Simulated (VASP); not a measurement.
# NiBi (Cmcm) in VASP: single point with r2SCAN

Aim: the single point of NiBi with r2SCAN.

Program: VASP 6.6.1. These are calculated values, not measurements. Logs are shortened: lines on timing, memory, paths and dates and some standing lists are left out, and cuts for length are marked.

## Step 1: The cell of the first run

Symmetry: Cmcm, No. 63, orthorhombic system. The conventional cell has a = 3.720 Å, b = 10.013 Å, c = 4.022 Å, α = 90.00°, β = 90.00°, γ = 90.00°. Within 3.3 Å of Ni (site symmetry m2m) lie 2 Ni at 2.51 Å and 7 Bi at 2.81 to 2.86 Å. Within 3.8 Å of Bi (site symmetry m2m) lie 7 Ni at 2.81 to 2.86 Å and 8 Bi at 3.44 to 3.72 Å.

## Step 2: Single point, r2SCAN

Input file POSCAR:

```
NiBi
1.0
    1.8598617562     -5.0065107562      0.0000000000
    1.8598617562      5.0065107562      0.0000000000
    0.0000000000      0.0000000000      4.0221305364
Ni Bi
2 2
Direct
    0.5747629126      0.4252370874      0.2500000000
    0.4252370874      0.5747629126      0.7500000000
    0.8605866075      0.1394133925      0.2500000000
    0.1394133925      0.8605866075      0.7500000000
```

Input file INCAR.step1:

```
PREC = Accurate ; ENCUT = 520
ISMEAR = 0 ; SIGMA = 0.1
LREAL = False ; LASPH = True
NELM = 100 ; NBANDS = 33
GGA = PE ; ALGO = Normal
EDIFF = 1E-4 ; LWAVE = True
LCHARG = False
```

Input file INCAR.step2:

```
PREC = Accurate ; ENCUT = 520
EDIFF = 1E-7 ; ISMEAR = 0
SIGMA = 0.1 ; LREAL = False
LASPH = True ; NELM = 100
ALGO = Normal ; ISIF = 2
LWAVE = False ; LCHARG = False
METAGGA = R2SCAN ; LMIXTAU = True
NBANDS = 33 ; ISTART = 1
```

Input file KPOINTS:

```
regular mesh
0
Gamma
  6 6 6
```

Potentials or basis: VASP PAW PBE potentials, release 64 (Ni, Bi_d).

Command:

```bash
cat potpaw_PBE.64/Ni/POTCAR potpaw_PBE.64/Bi_d/POTCAR > POTCAR
cp INCAR.step1 INCAR
mpirun -np 1 vasp_std > vasp.out
cp INCAR.step2 INCAR
mpirun -np 1 vasp_std > vasp.out
```

OUTCAR:

```text
PREC = Accurate
   ENCUT = 520
   EDIFF = 1E-7
   ISMEAR = 0
   LREAL = False
   LASPH = True
   NELM = 100
   ISIF = 2
   METAGGA = R2SCAN
   ISTART = 1

 ion  position               nearest neighbor table
   1  0.575  0.425  0.250-   2 2.51   2 2.51   4 2.81   4 2.81   4 2.81   4 2.81   3 2.84   3 2.84
                             3 2.86
   2  0.425  0.575  0.750-   1 2.51   1 2.51   3 2.81   3 2.81   3 2.81   3 2.81   4 2.84   4 2.84
                             4 2.86
   3  0.861  0.139  0.250-   2 2.81   2 2.81   2 2.81   2 2.81   1 2.84   1 2.84   1 2.86   4 3.44
                             4 3.44   4 3.52   4 3.52   4 3.52   4 3.52
   4  0.139  0.861  0.750-   1 2.81   1 2.81   1 2.81   1 2.81   2 2.84   2 2.84   2 2.86   3 3.44
                             3 3.44   3 3.52   3 3.52   3 3.52   3 3.52

  LATTYP: Found a base centered orthorhombic cell.
 ALAT       =     3.7197235124
 B/A-ratio  =     2.6918725220
 C/A-ratio  =     1.0812982532

  Lattice vectors:

 A1 = (   1.8598617562,  -5.0065107562,   0.0000000000)
 A2 = (   1.8598617562,   5.0065107562,   0.0000000000)
 A3 = (   0.0000000000,   0.0000000000,   4.0221305364)

Analysis of symmetry for initial positions (statically):
=====================================================================
 Subroutine PRICEL returns:
 Original cell was already a primitive cell.

 Routine SETGRP: Setting up the symmetry group for a
 base centered orthorhombic supercell.

 Subroutine GETGRP returns: Found  8 space group operations
 (whereof  4 operations were pure point group operations)
 out of a pool of  8 trial point group operations.

The static configuration has the point symmetry C_2h.
 The point group associated with its full space group is D_2h.

Analysis of symmetry for dynamics (positions and initial velocities):
=====================================================================
 Subroutine PRICEL returns:
 Original cell was already a primitive cell.

 Routine SETGRP: Setting up the symmetry group for a
 base centered orthorhombic supercell.

 Subroutine GETGRP returns: Found  8 space group operations
 (whereof  4 operations were pure point group operations)
 out of a pool of  8 trial point group operations.

The dynamic configuration has the point symmetry C_2h.
 The point group associated with its full space group is D_2h.

 Subroutine INISYM returns: Found  8 space group operations
 (whereof  4 operations are pure point group operations),
 and found     1 'primitive' translations

----------------------------------------------------------------------------------------

                                     Primitive cell

  volume of cell :      74.9035

  direct lattice vectors                    reciprocal lattice vectors
     1.859861756 -5.006510756  0.000000000     0.268837186 -0.099869954  0.000000000
     1.859861756  5.006510756  0.000000000     0.268837186  0.099869954  0.000000000
     0.000000000  0.000000000  4.022130536     0.000000000  0.000000000  0.248624452

  length of vectors
     5.340808525  5.340808525  4.022130536     0.286788145  0.286788145  0.248624452

  position of ions in fractional coordinates (direct lattice)
     0.574762913  0.425237087  0.250000000
     0.425237087  0.574762913  0.750000000
     0.860586607  0.139413393  0.250000000
     0.139413393  0.860586607  0.750000000

  ion indices of the primitive-cell ions
   primitive index   ion index
                 1           1
                 2           2
                 3           3
                 4           4

----------------------------------------------------------------------------------------

 KPOINTS: regular mesh

Automatic generation of k-mesh.
 Grid dimensions read from file:
 generate k-points for:    6    6    6

 Generating k-lattice:

  Cartesian coordinates                     Fractional coordinates (reciprocal lattice)
     0.044806198 -0.016644992  0.000000000     0.166666667 -0.000000000  0.000000000
     0.044806198  0.016644992  0.000000000    -0.000000000  0.166666667  0.000000000
     0.000000000  0.000000000  0.041437409     0.000000000  0.000000000  0.166666667

  Length of vectors
     0.047798024  0.047798024  0.041437409

  Shift w.r.t. Gamma in fractional coordinates (k-lattice)
     0.000000000  0.000000000  0.000000000

 Subroutine IBZKPT returns following result:
 ===========================================

 Found     52 irreducible k-points:

 Following reciprocal coordinates:
            Coordinates               Weight
  0.000000  0.000000  0.000000      1.000000
  0.166667  0.000000  0.000000      4.000000
  0.333333  0.000000  0.000000      4.000000
  0.500000  0.000000  0.000000      2.000000
  0.166667  0.166667  0.000000      2.000000
  0.333333  0.166667  0.000000      4.000000
[... 16 lines left out ...]
  0.333333  0.333333  0.166667      4.000000
  0.500000  0.333333  0.166667      8.000000
 [... further k-points ...]
   k-points           NKPTS =     52   k-points in BZ     NKDIM =     52   number of bands    NBANDS=     33
   number of dos      NEDOS =    301   number of ions     NIONS =      4
   total plane-waves  NPLWV =  48000
   dimension x,y,z NGX =    40 NGY =   40 NGZ =   30
   dimension x,y,z NGXF=    80 NGYF=   80 NGZF=   60
   ions per type =               2   2
   NGX,Y,Z   is equivalent  to a cutoff of  12.45, 12.45, 12.40 a.u.
   NGXF,Y,Z  is equivalent  to a cutoff of  24.90, 24.90, 24.80 a.u.
 SYSTEM =  unknown system
   PREC   = accura    normal or accurate (medium, high low for compatibility)
   ISTART =      1    job   : 0-new  1-cont  2-samecut
   ICHARG =      0    charge: 1-file 2-atom 10-const
   ISPIN  =      1    spin polarized calculation?
   LNONCOLLINEAR =      F non collinear calculations
   LSORBIT =      F    spin-orbit coupling
   LASPH  =      T    aspherical Exc in radial PAW
   ENCUT  =  520.0 eV  38.22 Ry    6.18 a.u.   9.93  9.93  7.48*2*pi/ulx,y,z
   NELM   =    100;   NELMIN=  2; NELMDL=  0     # of ELM steps
   EDIFF  = 0.1E-06   stopping-criterion for ELM
   LREAL  =      F    real-space projection
   EDIFFG = 0.1E-05   stopping-criterion for IOM
   NSW    =      0    number of steps for IOM
   IBRION =     -1    ionic relax: 0-MD 1-quasi-New 2-CG
   NFREE  =      0    steps in history (QN), initial steepest desc. (CG)
   ISIF   =      2    stress and relaxation
   ISYM   =      2    0-nonsym 1-usesym 2-fastsym
   POTIM  = 0.5000    time-step for ionic-motion
   TEBEG  =    0.0;   TEEND  =   0.0 temperature during run
   PSTRESS=    0.0 pullay stress
   NELECT =      50.0000    total number of electrons
   NUPDOWN=      -1.0000    fix difference up-down
   EMIN   =  10.00;   EMAX   =-10.00  energy-range for DOS
   EFERMI =   0.00;   METHOD = LEGACY
   ISMEAR =     0;   SIGMA  =   0.10  broadening in eV -4-tet -1-fermi 0-gaus
   EFERMI_NEDOS =   21; number of points for ismear=-14 and -15
   IALGO  =     38    algorithm
   IMIX   =      4    mixing-type and parameters
     AMIX     =   0.40;   BMIX     =  1.00
     AMIX_MAG =   1.60;   BMIX_MAG =  1.00
  volume/ion in A,a.u.               =      18.73       126.37
  Fermi-wavevector in a.u.,A,eV,Ry     =   1.430751  2.703728 27.851800  2.047050
  Thomas-Fermi vector in A             =   2.550563
   LORBIT       =      0    0 simple, 1 ext, 2 COOP (PROOUT), +10 PAW based schemes
   METAGGA = R2SCAN    functional components
   LHFCALC =     F    Hartree Fock is set to
   AEXX    =    0.0000 exact exchange contribution
   IVDW    =     0    specifies the selected vdW correction
   LEPSILON=     F    determine dielectric tensor
   LRPA    =     F    only Hartree local field effects (RPA)
 non-spin polarized calculation
 Gauss-broadening in eV      SIGMA  =   0.10
  energy-cutoff  :      520.00
  volume of cell :       74.90
 maximum number of plane-waves:      2033
   NGX = 19   NGY = 19   NGZ = 15

 number of electron      49.9999990 magnetization

 Free energy of the ion-electron system (eV)
  ---------------------------------------------------
  ext. energy  EPLUGINS =         0.00000000
  ---------------------------------------------------
  free energy    TOTEN  =      -140.39570752 eV

  energy without entropy =     -140.38347547  energy(sigma->0) =     -140.38959149

 E-fermi :   9.6540     XC(G=0): -12.6172

 val. band max:        9.6109192256   @ k =  -0.1667   0.1667   0.3333
 cond. band min:       9.6573994221   @ k =   0.5000   0.0000   0.1667
 fundamental gap:      0.0464801964
 Fermi energy:         9.6539791516

 k-point     1 :       0.0000    0.0000    0.0000
  band No.  band energies     occupation
      1     -14.0510      2.00000
      2     -14.0269      2.00000
      3     -13.9772      2.00000
      4     -13.9747      2.00000
      5     -13.9507      2.00000
      6     -13.9464      2.00000
[... 25 lines left out ...]
     32      17.6521      0.00000
     33      18.0618      0.00000

 k-point     2 :       0.1667    0.0000    0.0000
  band No.  band energies     occupation
      1     -14.0461      2.00000
      2     -14.0189      2.00000
      3     -13.9708      2.00000
      4     -13.9609      2.00000
      5     -13.9561      2.00000
      6     -13.9374      2.00000
[... 25 lines left out ...]
     32      17.9409      0.00000
     33      17.9555      0.00000

 k-point     3 :       0.3333    0.0000    0.0000
  band No.  band energies     occupation
      1     -14.0362      2.00000
      2     -14.0026      2.00000
      3     -13.9761      2.00000
      4     -13.9754      2.00000
      5     -13.9530      2.00000
      6     -13.9384      2.00000
[... 25 lines left out ...]
     32      17.3689      0.00000
     33      17.5535      0.00000

 k-point     4 :       0.5000    0.0000    0.0000
  band No.  band energies     occupation
      1     -14.0310      2.00000
      2     -14.0002      2.00000
      3     -13.9854      2.00000
      4     -13.9737      2.00000
      5     -13.9523      2.00000
      6     -13.9488      2.00000
[... 25 lines left out ...]
     32      15.4852      0.00000
     33      17.3686      0.00000

 k-point     5 :       0.1667    0.1667    0.0000
  band No.  band energies     occupation
      1     -14.0454      2.00000
      2     -14.0047      2.00000
      3     -13.9678      2.00000
      4     -13.9672      2.00000
      5     -13.9547      2.00000
      6     -13.9383      2.00000
[... 604 lines left out ...]
 k-point    22 :      -0.1667    0.1667    0.1667
  band No.  band energies     occupation
      1     -14.0391      2.00000
      2     -14.0071      2.00000
      3     -13.9915      2.00000
      4     -13.9802      2.00000
      5     -13.9520      2.00000
      6     -13.9457      2.00000
[... 25 lines left out ...]
     32      18.1282      0.00000
     33      18.4916      0.00000

 k-point    23 :       0.3333    0.3333    0.1667
  band No.  band energies     occupation
      1     -14.0171      2.00000
      2     -14.0063      2.00000
      3     -13.9854      2.00000
      4     -13.9679      2.00000
      5     -13.9434      2.00000
      6     -13.9357      2.00000
[... 25 lines left out ...]
     32      16.8419      0.00000
     33      18.2427      0.00000

 k-point    24 :       0.5000    0.3333    0.1667
  band No.  band energies     occupation
      1     -14.0107      2.00000
      2     -14.0018      2.00000
      3     -13.9865      2.00000
      4     -13.9663      2.00000
      5     -13.9565      2.00000
      6     -13.9317      2.00000
[... 25 lines left out ...]
     32      17.0856      0.00000
     33      17.2757      0.00000

 [... further k-points ...]
[... 5 lines left out ...]
  --------------------------------------------------------------------------------------
  -------------------------------------------------------------------------------------
  Total        0.0491005     -0.0788940      0.1127721      0.0000000      0.0000000      0.0000000
  in kB        1.0502553     -1.6875344      2.4121823      0.0000000      0.0000000      0.0000000
  external PRESSURE =       0.5916344 kB  Pullay stress =       0.0000000 kB

 VOLUME and BASIS-vectors are now :
 -----------------------------------------------------------------------------
  energy-cutoff  :      520.00
  volume of cell :       74.90
      direct lattice vectors                 reciprocal lattice vectors
     1.859861756 -5.006510756  0.000000000     0.268837186 -0.099869954  0.000000000
     1.859861756  5.006510756  0.000000000     0.268837186  0.099869954  0.000000000
     0.000000000  0.000000000  4.022130536     0.000000000  0.000000000  0.248624452

 POSITION                                       TOTAL-FORCE (eV/Angst)
 -----------------------------------------------------------------------------------
      1.85986     -0.74860      1.00553         0.000000      0.001281      0.000000
      1.85986      0.74860      3.01660         0.000000     -0.001281      0.000000
      1.85986     -3.61056      1.00553         0.000000     -0.024684     -0.000000
      1.85986      3.61056      3.01660         0.000000      0.024684      0.000000
 -----------------------------------------------------------------------------------
    total drift:                                0.000000     -0.000000      0.000000

  FREE ENERGIE OF THE ION-ELECTRON SYSTEM (eV)
  ---------------------------------------------------
  free  energy   TOTEN  =      -140.3957075175 eV

  energy  without entropy=     -140.3834754667  energy(sigma->0) =     -140.38959149
```

Run time: 14 min. Hardware: 1 thread of Intel Xeon Platinum 8175M at 2.50GHz (Skylake/Cascade Lake), shared host; peak memory 0.29 GiB.

What came out:

```yaml
Free_energy: -140.3957 eV
Pressure: 0.1 GPa
Largest_force: 0.025 eV/Å
Band_gap_on_the_k_mesh: zero (bands 25 and 26 overlap by 3.40 eV)
```

Forces on the atoms (eV/Å):
```
Ni   0.000  0.001  0.000
Ni   0.000 -0.001  0.000
Bi   0.000 -0.025  0.000
Bi   0.000  0.025  0.000
```

Stress tensor (GPa, compression positive):
```
 0.11  0.00  0.00
 0.00 -0.17  0.00
 0.00  0.00  0.24
```

Caveat: the PAW data sets were made with another functional, which shifts forces and pressure a little; spin-orbit coupling is left out, which moves the levels of the heavy elements. Spin polarisation is off, so any magnetic state and its effect on volume and gap are missing.
